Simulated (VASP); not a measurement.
# SrSnP (P4/nmm) in VASP: further runs

SrSnP is run at these levels: r2SCAN; tasks: single point.

Program: VASP 6.6.1. These are calculated values, not measurements. Logs are shortened: lines on timing, memory, paths and dates and some standing lists are left out, and cuts for length are marked.

**1. The cell of the first run**

The structure is tetragonal, space group P4/nmm (No. 129). Conventional cell: a = 4.286 Å, b = 4.286 Å, c = 8.809 Å, α = 90.00°, β = 90.00°, γ = 90.00°. Sr (site symmetry 4mm) has 5 P at 2.99 to 3.03 Å and 5 Sn at 3.38 to 3.91 Å within 4.0 Å. Sn (site symmetry 4mm) has 1 P at 2.44 Å and 4 Sn at 3.16 Å within 3.2 Å. P (site symmetry 4mm) has 1 Sn at 2.44 Å and 5 Sr at 2.99 to 3.03 Å within 3.2 Å.

**2. Single point, r2SCAN (26.97 Å³/atom)**

Input file POSCAR:

```
SrSnP
1.0
    4.2863170687      0.0000000000      0.0000000000
    0.0000000000      4.2863170687      0.0000000000
    0.0000000000      0.0000000000      8.8093313337
Sr Sn P
2 2 2
Direct
    0.0000000000      0.5000000000      0.6679674566
    0.5000000000      0.0000000000      0.3320325434
    0.5000000000      0.0000000000      0.9485559028
    0.0000000000      0.5000000000      0.0514440972
    0.0000000000      0.5000000000      0.3281230967
    0.5000000000      0.0000000000      0.6718769033
```

Input file INCAR.step1:

```
SYSTEM = SrSnP
PREC = Accurate
ENCUT = 520
ISMEAR = 0
SIGMA = 0.1
LREAL = .FALSE.
LASPH = .TRUE.
NELM = 80
NBANDS = 38
GGA = PE
ALGO = Normal
EDIFF = 1E-4
LWAVE = .TRUE.
LCHARG = .FALSE.
```

Input file INCAR.step2:

```
SYSTEM = SrSnP
PREC = Accurate
ENCUT = 520
EDIFF = 1E-6
ISMEAR = 0
SIGMA = 0.1
LREAL = .FALSE.
LASPH = .TRUE.
NELM = 80
ALGO = Normal
ISIF = 2
LWAVE = .FALSE.
LCHARG = .FALSE.
METAGGA = R2SCAN
LMIXTAU = .TRUE.
NBANDS = 38
ISTART = 1
```

Input file KPOINTS:

```
regular mesh
0
G
  8 8 4
  0 0 0
```

Potentials or basis: VASP PAW PBE potentials, release 64 (Sr_sv, Sn_d, P).

The run is started by

```
$ cat potpaw_PBE.64/Sr_sv/POTCAR potpaw_PBE.64/Sn_d/POTCAR potpaw_PBE.64/P/POTCAR > POTCAR
$ cp INCAR.step1 INCAR
$ mpirun -np 1 vasp_std > vasp.out
$ cp INCAR.step2 INCAR
$ mpirun -np 1 vasp_std > vasp.out
```

OUTCAR:

```text
SYSTEM = SrSnP
   PREC = Accurate
   ENCUT = 520
   EDIFF = 1E-6
   ISMEAR = 0
   LREAL = .FALSE.
   LASPH = .TRUE.
   NELM = 80
   ISIF = 2
   METAGGA = R2SCAN
   ISTART = 1

 ion  position               nearest neighbor table
   1  0.000  0.500  0.668-   5 2.99   6 3.03   6 3.03   6 3.03   6 3.03   4 3.38   3 3.91   3 3.91
                             3 3.91   3 3.91   2 4.24   2 4.24   2 4.24   2 4.24
   2  0.500  0.000  0.332-   6 2.99   5 3.03   5 3.03   5 3.03   5 3.03   3 3.38   4 3.91   4 3.91
                             4 3.91   4 3.91   1 4.24   1 4.24   1 4.24   1 4.24
   3  0.500  0.000  0.949-   6 2.44   4 3.16   4 3.16   4 3.16   4 3.16   2 3.38   1 3.91   1 3.91
                             1 3.91   1 3.91
   4  0.000  0.500  0.051-   5 2.44   3 3.16   3 3.16   3 3.16   3 3.16   1 3.38   2 3.91   2 3.91
                             2 3.91   2 3.91
   5  0.000  0.500  0.328-   4 2.44   1 2.99   2 3.03   2 3.03   2 3.03   2 3.03
   6  0.500  0.000  0.672-   3 2.44   2 2.99   1 3.03   1 3.03   1 3.03   1 3.03

  LATTYP: Found a simple tetragonal cell.
 ALAT       =     4.2863170687
 C/A-ratio  =     2.0552215789

  Lattice vectors:

 A1 = (   4.2863170687,   0.0000000000,   0.0000000000)
 A2 = (   0.0000000000,   4.2863170687,   0.0000000000)
 A3 = (   0.0000000000,   0.0000000000,   8.8093313337)

Analysis of symmetry for initial positions (statically):
=====================================================================
 Subroutine PRICEL returns:
 Original cell was already a primitive cell.

 Routine SETGRP: Setting up the symmetry group for a
 simple tetragonal supercell.

 Subroutine GETGRP returns: Found 16 space group operations
 (whereof  8 operations were pure point group operations)
 out of a pool of 16 trial point group operations.

The static configuration has the point symmetry D_2d.
 The point group associated with its full space group is D_4h.

Analysis of symmetry for dynamics (positions and initial velocities):
=====================================================================
 Subroutine PRICEL returns:
 Original cell was already a primitive cell.

 Routine SETGRP: Setting up the symmetry group for a
 simple tetragonal supercell.

 Subroutine GETGRP returns: Found 16 space group operations
 (whereof  8 operations were pure point group operations)
 out of a pool of 16 trial point group operations.

The dynamic configuration has the point symmetry D_2d.
 The point group associated with its full space group is D_4h.

 Subroutine INISYM returns: Found 16 space group operations
 (whereof  8 operations are pure point group operations),
 and found     1 'primitive' translations

----------------------------------------------------------------------------------------

                                     Primitive cell

  volume of cell :     161.8496

  direct lattice vectors                    reciprocal lattice vectors
     4.286317069  0.000000000  0.000000000     0.233300520  0.000000000  0.000000000
     0.000000000  4.286317069  0.000000000     0.000000000  0.233300520  0.000000000
     0.000000000  0.000000000  8.809331334     0.000000000  0.000000000  0.113515994

  length of vectors
     4.286317069  4.286317069  8.809331334     0.233300520  0.233300520  0.113515994

  position of ions in fractional coordinates (direct lattice)
     0.000000000  0.500000000  0.667967457
     0.500000000  0.000000000  0.332032543
     0.500000000  0.000000000  0.948555903
     0.000000000  0.500000000  0.051444097
     0.000000000  0.500000000  0.328123097
     0.500000000  0.000000000  0.671876903

  ion indices of the primitive-cell ions
   primitive index   ion index
                 1           1
                 2           2
                 3           3
                 4           4
                 5           5
                 6           6

----------------------------------------------------------------------------------------

 KPOINTS: regular mesh

Automatic generation of k-mesh.
 Grid dimensions read from file:
 generate k-points for:    8    8    4

 Generating k-lattice:

  Cartesian coordinates                     Fractional coordinates (reciprocal lattice)
     0.029162565  0.000000000  0.000000000     0.125000000  0.000000000  0.000000000
     0.000000000  0.029162565  0.000000000     0.000000000  0.125000000  0.000000000
     0.000000000  0.000000000  0.028378998     0.000000000  0.000000000  0.250000000

  Length of vectors
     0.029162565  0.029162565  0.028378998

  Shift w.r.t. Gamma in fractional coordinates (k-lattice)
     0.000000000  0.000000000  0.000000000

 Subroutine IBZKPT returns following result:
 ===========================================

 Found     45 irreducible k-points:

 Following reciprocal coordinates:
            Coordinates               Weight
  0.000000  0.000000  0.000000      1.000000
  0.125000  0.000000  0.000000      4.000000
  0.250000  0.000000  0.000000      4.000000
  0.375000  0.000000  0.000000      4.000000
  0.500000  0.000000  0.000000      2.000000
  0.125000  0.125000  0.000000      4.000000
[... 16 lines left out ...]
  0.375000  0.125000  0.250000     16.000000
  0.500000  0.125000  0.250000      8.000000
 [... further k-points ...]
   k-points           NKPTS =     45   k-points in BZ     NKDIM =     45   number of bands    NBANDS=     38
   number of dos      NEDOS =    301   number of ions     NIONS =      6
   total plane-waves  NPLWV =  71680
   dimension x,y,z NGX =    32 NGY =   32 NGZ =   70
   dimension x,y,z NGXF=    64 NGYF=   64 NGZF=  140
   ions per type =               2   2   2
   NGX,Y,Z   is equivalent  to a cutoff of  12.41, 12.41, 13.21 a.u.
   NGXF,Y,Z  is equivalent  to a cutoff of  24.82, 24.82, 26.42 a.u.
 SYSTEM =  SrSnP
   PREC   = accura    normal or accurate (medium, high low for compatibility)
   ISTART =      1    job   : 0-new  1-cont  2-samecut
   ICHARG =      0    charge: 1-file 2-atom 10-const
   ISPIN  =      1    spin polarized calculation?
   LNONCOLLINEAR =      F non collinear calculations
   LSORBIT =      F    spin-orbit coupling
   LASPH  =      T    aspherical Exc in radial PAW
   ENCUT  =  520.0 eV  38.22 Ry    6.18 a.u.   7.97  7.97 16.38*2*pi/ulx,y,z
   NELM   =     80;   NELMIN=  2; NELMDL=  0     # of ELM steps
   EDIFF  = 0.1E-05   stopping-criterion for ELM
   LREAL  =      F    real-space projection
   EDIFFG = 0.1E-04   stopping-criterion for IOM
   NSW    =      0    number of steps for IOM
   IBRION =     -1    ionic relax: 0-MD 1-quasi-New 2-CG
   NFREE  =      0    steps in history (QN), initial steepest desc. (CG)
   ISIF   =      2    stress and relaxation
   ISYM   =      2    0-nonsym 1-usesym 2-fastsym
   POTIM  = 0.5000    time-step for ionic-motion
   TEBEG  =    0.0;   TEEND  =   0.0 temperature during run
   PSTRESS=    0.0 pullay stress
   NELECT =      58.0000    total number of electrons
   NUPDOWN=      -1.0000    fix difference up-down
   EMIN   =  10.00;   EMAX   =-10.00  energy-range for DOS
   EFERMI =   0.00;   METHOD = LEGACY
   ISMEAR =     0;   SIGMA  =   0.10  broadening in eV -4-tet -1-fermi 0-gaus
   EFERMI_NEDOS =   21; number of points for ismear=-14 and -15
   IALGO  =     38    algorithm
   IMIX   =      4    mixing-type and parameters
     AMIX     =   0.40;   BMIX     =  1.00
     AMIX_MAG =   1.60;   BMIX_MAG =  1.00
  volume/ion in A,a.u.               =      26.97       182.04
  Fermi-wavevector in a.u.,A,eV,Ry     =   1.162823  2.197417 18.397221  1.352158
  Thomas-Fermi vector in A             =   2.299380
   LORBIT       =      0    0 simple, 1 ext, 2 COOP (PROOUT), +10 PAW based schemes
   METAGGA = R2SCAN    functional components
   LHFCALC =     F    Hartree Fock is set to
   AEXX    =    0.0000 exact exchange contribution
   IVDW    =     0    specifies the selected vdW correction
   LEPSILON=     F    determine dielectric tensor
   LRPA    =     F    only Hartree local field effects (RPA)
 non-spin polarized calculation
 Gauss-broadening in eV      SIGMA  =   0.10
  energy-cutoff  :      520.00
  volume of cell :      161.85
 maximum number of plane-waves:      4392
 NGX is ok and might be reduce to    32
   NGX = 15   NGY = 15   NGZ = 33

 number of electron      58.0000017 magnetization

 Free energy of the ion-electron system (eV)
  ---------------------------------------------------
  ext. energy  EPLUGINS =         0.00000000
  ---------------------------------------------------
  free energy    TOTEN  =      -102.77031166 eV

  energy without entropy =     -102.76340601  energy(sigma->0) =     -102.76685884

 E-fermi :   4.9579     XC(G=0): -10.0514

 val. band max:        4.9220513623   @ k =   0.1250   0.0000   0.0000
 cond. band min:       4.9652983530   @ k =   0.0000   0.0000   0.0000
 fundamental gap:      0.0432469907
 Fermi energy:         4.9579207146

 k-point     1 :       0.0000    0.0000    0.0000
  band No.  band energies     occupation
      1     -31.1478      2.00000
      2     -31.1347      2.00000
      3     -17.3938      2.00000
      4     -17.3049      2.00000
      5     -17.2515      2.00000
      6     -17.2061      2.00000
[... 30 lines left out ...]
     37       9.6079      0.00000
     38       9.6079      0.00000

 k-point     2 :       0.1250    0.0000    0.0000
  band No.  band energies     occupation
      1     -31.1464      2.00000
      2     -31.1343      2.00000
      3     -17.3867      2.00000
      4     -17.2974      2.00000
      5     -17.2550      2.00000
      6     -17.2158      2.00000
[... 30 lines left out ...]
     37       9.6622      0.00000
     38       9.6670      0.00000

 k-point     3 :       0.2500    0.0000    0.0000
  band No.  band energies     occupation
      1     -31.1429      2.00000
      2     -31.1336      2.00000
      3     -17.3657      2.00000
      4     -17.2779      2.00000
      5     -17.2620      2.00000
      6     -17.2322      2.00000
[... 30 lines left out ...]
     37       9.9251      0.00000
     38       9.9649      0.00000

 k-point     4 :       0.3750    0.0000    0.0000
  band No.  band energies     occupation
      1     -31.1387      2.00000
      2     -31.1337      2.00000
      3     -17.3321      2.00000
      4     -17.2668      2.00000
      5     -17.2627      2.00000
      6     -17.2412      2.00000
[... 30 lines left out ...]
     37      10.1728      0.00000
     38      10.3139      0.00000
[... 703 lines left out ...]
      4     -17.2716      2.00000
      5     -17.2601      2.00000
      6     -17.2465      2.00000
[... 30 lines left out ...]
     37       9.9999      0.00000
     38      10.0868      0.00000

 k-point    23 :       0.3750    0.1250    0.2500
  band No.  band energies     occupation
      1     -31.1377      2.00000
      2     -31.1331      2.00000
      3     -17.3275      2.00000
      4     -17.2707      2.00000
      5     -17.2616      2.00000
      6     -17.2422      2.00000
[... 30 lines left out ...]
     37       9.9462      0.00000
     38      10.1922      0.00000

 k-point    24 :       0.5000    0.1250    0.2500
  band No.  band energies     occupation
      1     -31.1345      2.00000
      2     -31.1345      2.00000
      3     -17.2935      2.00000
      4     -17.2935      2.00000
      5     -17.2528      2.00000
      6     -17.2528      2.00000
[... 30 lines left out ...]
     37      10.4627      0.00000
     38      10.4627      0.00000

 [... further k-points ...]

------------------------ aborting loop because EDIFF is reached ----------------------------------------

  FORCE on cell =-STRESS in cart. coord.  units (eV):
  Direction    XX          YY          ZZ          XY          YZ          ZX
  --------------------------------------------------------------------------------------
  -------------------------------------------------------------------------------------
  Total        3.3145181      3.3145181      3.1636758      0.0000000      0.0000000      0.0000000
  in kB       32.8109983     32.8109983     31.3177839      0.0000000      0.0000000      0.0000000
  external PRESSURE =      32.3132601 kB  Pullay stress =       0.0000000 kB

 VOLUME and BASIS-vectors are now :
 -----------------------------------------------------------------------------
  energy-cutoff  :      520.00
  volume of cell :      161.85
      direct lattice vectors                 reciprocal lattice vectors
     4.286317069  0.000000000  0.000000000     0.233300520  0.000000000  0.000000000
     0.000000000  4.286317069  0.000000000     0.000000000  0.233300520  0.000000000
     0.000000000  0.000000000  8.809331334     0.000000000  0.000000000  0.113515994

 POSITION                                       TOTAL-FORCE (eV/Angst)
 -----------------------------------------------------------------------------------
      0.00000      2.14316      5.88435         0.000000      0.000000      0.001259
      2.14316      0.00000      2.92498        -0.000000      0.000000     -0.001259
      2.14316      0.00000      8.35614         0.000000      0.000000     -0.022211
      0.00000      2.14316      0.45319        -0.000000      0.000000      0.022211
      0.00000      2.14316      2.89055         0.000000     -0.000000     -0.029506
      2.14316      0.00000      5.91879         0.000000      0.000000      0.029506
 -----------------------------------------------------------------------------------
    total drift:                                0.000000      0.000000      0.000000

  FREE ENERGIE OF THE ION-ELECTRON SYSTEM (eV)
  ---------------------------------------------------
  free  energy   TOTEN  =      -102.7703116646 eV

  energy  without entropy=     -102.7634060095  energy(sigma->0) =     -102.76685884
```

Wall time 6.8 min (1 thread of Intel Xeon Platinum 8488C (Sapphire Rapids), shared host); peak memory 0.45 GiB.

What came out:

| Item | Value |
| --- | --- |
| Free energy | -102.7703 eV |
| Pressure | 3.2 GPa |
| Largest force | 0.030 eV/Å |
| Band gap on the k mesh | zero (bands 29 and 30 overlap by 3.16 eV) |

Forces in eV/Å, atoms in the order of the input:
```
Sr   0.000  0.000  0.001
Sr   0.000  0.000 -0.001
Sn   0.000  0.000 -0.022
Sn   0.000  0.000  0.022
P    0.000  0.000 -0.030
P    0.000  0.000  0.030
```

Levels at points of the mesh, in eV from the Fermi level:
```csv
k point,band 27,band 28,band 29,band 30,band 31,band 32
"(0.00, 0.00, 0.00)",-0.58,-0.58,0.01,0.01,1.34,2.41
"(0.50, 0.00, 0.00)",-1.75,-1.75,1.49,1.49,1.85,1.85
"(0.50, 0.50, 0.00)",-1.67,-1.67,-1.53,-1.53,2.90,2.90
"(0.00, 0.00, 0.50)",-0.81,-0.81,0.54,0.54,1.07,1.46
"(0.50, 0.00, 0.50)",-1.77,-1.77,1.63,1.63,2.37,2.37
"(0.50, 0.50, 0.50)",-1.93,-1.93,-0.64,-0.64,1.12,1.12
```

Caveat: the cell stands under pressure; the PAW data sets were made with another functional, which shifts forces and pressure a little; spin-orbit coupling is left out, which moves the levels of the heavy elements.

**3. Single point, r2SCAN (27.84 Å³/atom)**

This run uses another cell than the first one, of 27.84 Å³/atom.

Input file POSCAR:

```
SrSnP
1.0
    4.3324867564      0.0000000000      0.0000000000
    0.0000000000      4.3324867564      0.0000000000
    0.0000000000      0.0000000000      8.8977648731
Sr Sn P
2 2 2
Direct
    0.0000000000      0.5000000000      0.6672877485
    0.5000000000      0.0000000000      0.3327122515
    0.5000000000      0.0000000000      0.9483473770
    0.0000000000      0.5000000000      0.0516526230
    0.0000000000      0.5000000000      0.3268141305
    0.5000000000      0.0000000000      0.6731858695
```

Input file INCAR.step1:

```
SYSTEM = SrSnP
  PREC = Accurate
  ENCUT = 520
  ISMEAR = 0
  SIGMA = 0.1
  LREAL = .FALSE.
  LASPH = .TRUE.
  NELM = 80
  NBANDS = 38
  GGA = PE
  ALGO = Normal
  EDIFF = 1E-4
  LWAVE = .TRUE.
  LCHARG = .FALSE.
```

Input file INCAR.step2:

```
SYSTEM = SrSnP
  PREC = Accurate
  ENCUT = 520
  EDIFF = 1E-6
  ISMEAR = 0
  SIGMA = 0.1
  LREAL = .FALSE.
  LASPH = .TRUE.
  NELM = 80
  ALGO = Normal
  ISIF = 2
  LWAVE = .FALSE.
  LCHARG = .FALSE.
  METAGGA = R2SCAN
  LMIXTAU = .TRUE.
  NBANDS = 38
  ISTART = 1
```

Input file KPOINTS:

```
Automatic mesh
0
G
  8 8 4
  0 0 0
```

Potentials or basis: VASP PAW PBE potentials, release 64 (Sr_sv, Sn_d, P).

The run is started by

```
$ cat potpaw_PBE.64/Sr_sv/POTCAR potpaw_PBE.64/Sn_d/POTCAR potpaw_PBE.64/P/POTCAR > POTCAR
$ cp INCAR.step1 INCAR
$ mpirun -np 1 vasp_std > vasp.out
$ cp INCAR.step2 INCAR
$ mpirun -np 1 vasp_std > vasp.out
```

Wall time 6.7 min (1 thread of Intel Xeon Platinum 8488C (Sapphire Rapids), shared host); peak memory 0.45 GiB.

It converged, with:

* Free energy: -102.8483 eV
* Pressure: 1.5 GPa
* Largest force: 0.027 eV/Å
* Band gap on the k mesh: zero (bands 29 and 30 overlap by 3.11 eV)

Forces in eV/Å, atoms in the order of the input:
```
Sr   0.000  0.000  0.001
Sr   0.000  0.000 -0.001
Sn   0.000  0.000 -0.021
Sn   0.000  0.000  0.021
P    0.000  0.000 -0.027
P    0.000  0.000  0.027
```

Stress tensor (GPa, compression positive):
```
1.54 0.00 0.00
0.00 1.54 0.00
0.00 0.00 1.41
```

Levels at points of the mesh, in eV from the Fermi level:
```csv
k point,band 25,band 26,band 27,band 28,band 29,band 30,band 31,band 32,band 33,band 34
"(0.00, 0.00, 0.00)",-1.81,-1.49,-0.62,-0.62,0.01,0.01,1.38,2.43,3.02,4.05
"(0.50, 0.00, 0.00)",-2.08,-2.08,-1.72,-1.72,1.46,1.46,1.76,1.76,3.15,3.15
"(0.50, 0.50, 0.00)",-2.45,-2.45,-1.69,-1.69,-1.51,-1.51,2.87,2.87,3.33,3.33
"(0.00, 0.00, 0.50)",-1.82,-1.22,-0.84,-0.84,0.51,0.51,1.02,1.50,2.15,3.18
"(0.50, 0.00, 0.50)",-2.65,-2.65,-1.73,-1.73,1.59,1.59,2.31,2.31,2.55,2.55
"(0.50, 0.50, 0.50)",-2.09,-2.09,-1.93,-1.93,-0.66,-0.66,1.16,1.16,2.68,2.68
```

Caveat: the PAW data sets were made with another functional, which shifts forces and pressure a little; spin-orbit coupling is left out, which moves the levels of the heavy elements.

The gap in the log of VASP goes by the Fermi energy; the results here count the filled bands.